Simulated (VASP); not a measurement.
# TiPd (Pmma) in VASP: a series of runs, part 2 of 2

VASP 6.6.1. The steps go on from the part before.

**4. Single point, PBEsol (volume scaled by 0.98)**

File INCAR:

```
SYSTEM = TiPd
PREC = Accurate
ENCUT = 520
EDIFF = 1E-7
ISMEAR = -1
SIGMA = 0.05
LREAL = .FALSE.
LASPH = .TRUE.
NELM = 80
ALGO = Fast
ISIF = 2
LWAVE = .FALSE.
LCHARG = .FALSE.
GGA = PS
NBANDS = 30
```

File KPOINTS:

```
Automatic mesh
0
G
  6 10 6
  0 0 0
```

File POSCAR:

```
TiPd
1.0
    4.5397767622      0.0000000000      0.0000000000
    0.0000000000      2.7564646638      0.0000000000
    0.0000000000      0.0000000000      4.8430569496
Pd Ti
2 2
Direct
    0.7500000000      0.5000000000      0.8133955200
    0.2500000000      0.5000000000      0.1866044800
    0.7500000000      0.0000000000      0.2975221400
    0.2500000000      0.0000000000      0.7024778600
```

Potentials or basis: VASP PAW PBE potentials, release 64 (Pd, Ti_sv).

Command:

```console
$ cat potpaw_PBE.64/Pd/POTCAR potpaw_PBE.64/Ti_sv/POTCAR > POTCAR
$ mpirun -np 1 vasp_std > vasp.out
```

OUTCAR:

```text
SYSTEM = TiPd
   PREC = Accurate
   ENCUT = 520
   EDIFF = 1E-7
   ISMEAR = -1
   LREAL = .FALSE.
   LASPH = .TRUE.
   NELM = 80
   ISIF = 2
   GGA = PS

 ion  position               nearest neighbor table
   1  0.750  0.500  0.813-   4 2.71   4 2.71   4 2.71   4 2.71   3 2.72   3 2.72   3 2.85   3 2.85
                             2 2.90   2 2.90
   2  0.250  0.500  0.187-   3 2.71   3 2.71   3 2.71   3 2.71   4 2.72   4 2.72   4 2.85   4 2.85
                             1 2.90   1 2.90
   3  0.750  0.000  0.298-   2 2.71   2 2.71   2 2.71   2 2.71   1 2.72   1 2.72   1 2.85   1 2.85

   4  0.250  0.000  0.702-   1 2.71   1 2.71   1 2.71   1 2.71   2 2.72   2 2.72   2 2.85   2 2.85

  LATTYP: Found a simple orthorhombic cell.
 ALAT       =     2.7564646638
 B/A-ratio  =     1.6469562704
 C/A-ratio  =     1.7569813295

  Lattice vectors:

 A1 = (   0.0000000000,  -2.7564646638,   0.0000000000)
 A2 = (   4.5397767622,   0.0000000000,   0.0000000000)
 A3 = (   0.0000000000,   0.0000000000,   4.8430569496)

Analysis of symmetry for initial positions (statically):
=====================================================================
 Subroutine PRICEL returns:
 Original cell was already a primitive cell.

 Routine SETGRP: Setting up the symmetry group for a
 simple orthorhombic supercell.

 Subroutine GETGRP returns: Found  8 space group operations
 (whereof  4 operations were pure point group operations)
 out of a pool of  8 trial point group operations.

The static configuration has the point symmetry C_2h.
 The point group associated with its full space group is D_2h.

Analysis of symmetry for dynamics (positions and initial velocities):
=====================================================================
 Subroutine PRICEL returns:
 Original cell was already a primitive cell.

 Routine SETGRP: Setting up the symmetry group for a
 simple orthorhombic supercell.

 Subroutine GETGRP returns: Found  8 space group operations
 (whereof  4 operations were pure point group operations)
[... 122 lines left out ...]
   ISMEAR =    -1;   SIGMA  =   0.05  broadening in eV -4-tet -1-fermi 0-gaus
   EFERMI_NEDOS =   21; number of points for ismear=-14 and -15
   IALGO  =     68    algorithm
   IMIX   =      4    mixing-type and parameters
     AMIX     =   0.40;   BMIX     =  1.00
     AMIX_MAG =   1.60;   BMIX_MAG =  1.00
  volume/ion in A,a.u.               =      15.15       102.25
  Fermi-wavevector in a.u.,A,eV,Ry     =   1.471376  2.780497 29.455881  2.164946
  Thomas-Fermi vector in A             =   2.586519
   LORBIT       =      0    0 simple, 1 ext, 2 COOP (PROOUT), +10 PAW based schemes
   GGA     = PS    functional components
   LHFCALC =     F    Hartree Fock is set to
   AEXX    =    0.0000 exact exchange contribution
   IVDW    =     0    specifies the selected vdW correction
   LEPSILON=     F    determine dielectric tensor
   LRPA    =     F    only Hartree local field effects (RPA)
 non-spin polarized calculation
 RMM-DIIS sequential band-by-band and
  energy-cutoff  :      520.00
  volume of cell :       60.60
 maximum number of plane-waves:      1660
 NGX is ok and might be reduce to    36
   NGX = 17   NGY = 11   NGZ = 19

 number of electron      44.0000004 magnetization

 Free energy of the ion-electron system (eV)
  ---------------------------------------------------
  ext. energy  EPLUGINS =         0.00000000
  ---------------------------------------------------
  free energy    TOTEN  =       -30.89929301 eV

  energy without entropy =      -30.86467776  energy(sigma->0) =      -30.88198539

 E-fermi :  10.1033     XC(G=0): -12.7699

 val. band max:       10.1015934812   @ k =   0.1667   0.4000   0.5000
 cond. band min:      10.1036638598   @ k =   0.5000   0.0000   0.1667
 fundamental gap:      0.0020703786
 Fermi energy:        10.1033198390

 k-point     1 :       0.0000    0.0000    0.0000
  band No.  band energies     occupation
      1     -46.8178      2.00000
      2     -46.7865      2.00000
      3     -23.2902      2.00000
      4     -23.2676      2.00000
      5     -23.1472      2.00000
      6     -23.1354      2.00000
[... 781 lines left out ...]
     29      13.9239      0.00000
     30      13.9239      0.00000

 [... further k-points ...]
[... 5 lines left out ...]
  --------------------------------------------------------------------------------------
  -------------------------------------------------------------------------------------
  Total       -0.2656992     -0.3730473     -0.2903036      0.0000000      0.0000000      0.0000000
  in kB       -7.0241602     -9.8620676     -7.6746125      0.0000000      0.0000000      0.0000000
  external PRESSURE =      -8.1869468 kB  Pullay stress =       0.0000000 kB

 VOLUME and BASIS-vectors are now :
 -----------------------------------------------------------------------------
  energy-cutoff  :      520.00
  volume of cell :       60.60
      direct lattice vectors                 reciprocal lattice vectors
     4.539776762  0.000000000  0.000000000     0.220275148  0.000000000  0.000000000
     0.000000000  2.756464664  0.000000000     0.000000000  0.362783537  0.000000000
     0.000000000  0.000000000  4.843056950     0.000000000  0.000000000  0.206481157

 POSITION                                       TOTAL-FORCE (eV/Angst)
 -----------------------------------------------------------------------------------
      3.40483      1.37823      3.93932        -0.000000     -0.000000     -0.022559
      1.13494      1.37823      0.90374         0.000000      0.000000      0.022559
      3.40483      0.00000      1.44092        -0.000000     -0.000000      0.049276
      1.13494      0.00000      3.40214         0.000000     -0.000000     -0.049276
 -----------------------------------------------------------------------------------
    total drift:                                0.000000      0.000000     -0.000000

  FREE ENERGIE OF THE ION-ELECTRON SYSTEM (eV)
  ---------------------------------------------------
  free  energy   TOTEN  =       -30.8992930105 eV

  energy  without entropy=      -30.8646777639  energy(sigma->0) =      -30.88198539
```

stdout:

```text
POSCAR found type information on POSCAR PdTi
 POSCAR found :  2 types and       4 ions
[... 39 lines left out ...]
 num prob  num prob  num prob  num prob  num prob  num prob  num prob  num prob  num prob  num prob  num prob  num prob WARNING in EDDRMM: call to ZHEGV failed, returncode =   8  4      8
WARNING in EDDRMM: call to ZHEGV failed, returncode =   8  4     10
 num prob  num prob  num prob  num prob  num prob  num prob  num prob  num prob  num prob  num prob  num prob  num prob  num prob  num prob  num prob  num prob  num prob  num prob  num prob  num prob  num prob  num prob  num prob  num prob  num prob  num prob  num prob  num
```

Run time: 5.9 min. Hardware: 1 thread of Intel Xeon Platinum 8488C (Sapphire Rapids), shared host; peak memory 0.28 GiB.

What came out:

```
Free energy            : -30.8993 eV
Pressure               : -0.8 GPa
Largest force          : 0.049 eV/Å
Band gap on the k mesh : zero (band 22 reaches 11.02 eV, above the bottom of band 23 at 9.36 eV)
```

Forces on the atoms (eV/Å):
```
Pd   0.000  0.000 -0.023
Pd   0.000  0.000  0.023
Ti   0.000  0.000  0.049
Ti   0.000  0.000 -0.049
```

Caveat: the PAW data sets were made with another functional, which shifts forces and pressure a little.

**5. Summary**

```tsv
cell	further INCAR settings	gap on the mesh (eV)	pressure (GPa)	largest force (eV/Å)
a = 4.477, b = 2.718, c = 4.776 Å, 4 atoms	ALGO = Fast; EDIFF = 1e-06; NBANDS = 30	none	7.1	0.19
a = 4.509, b = 2.738, c = 4.810 Å, 4 atoms	ALGO = Fast; EDIFF = 1e-06; NBANDS = 30	none	2.9	0.11
a = 4.540, b = 2.756, c = 4.843 Å, 4 atoms	ALGO = Fast; EDIFF = 1e-07; NBANDS = 30	none	-0.8	0.05
```

Alike in all rows: task single point; level PBEsol; potentials or basis VASP PAW PBE potentials, release 64 (Pd, Ti_sv); no spin polarisation; k mesh 6 × 10 × 6; cutoff (eV) 520; smearing fermi-dirac 0.05 eV.

Caveats: the PAW data sets were made with another functional, which shifts forces and pressure a little.

Total energies depend on the potentials used, so only differences within one code and one set of settings carry meaning.
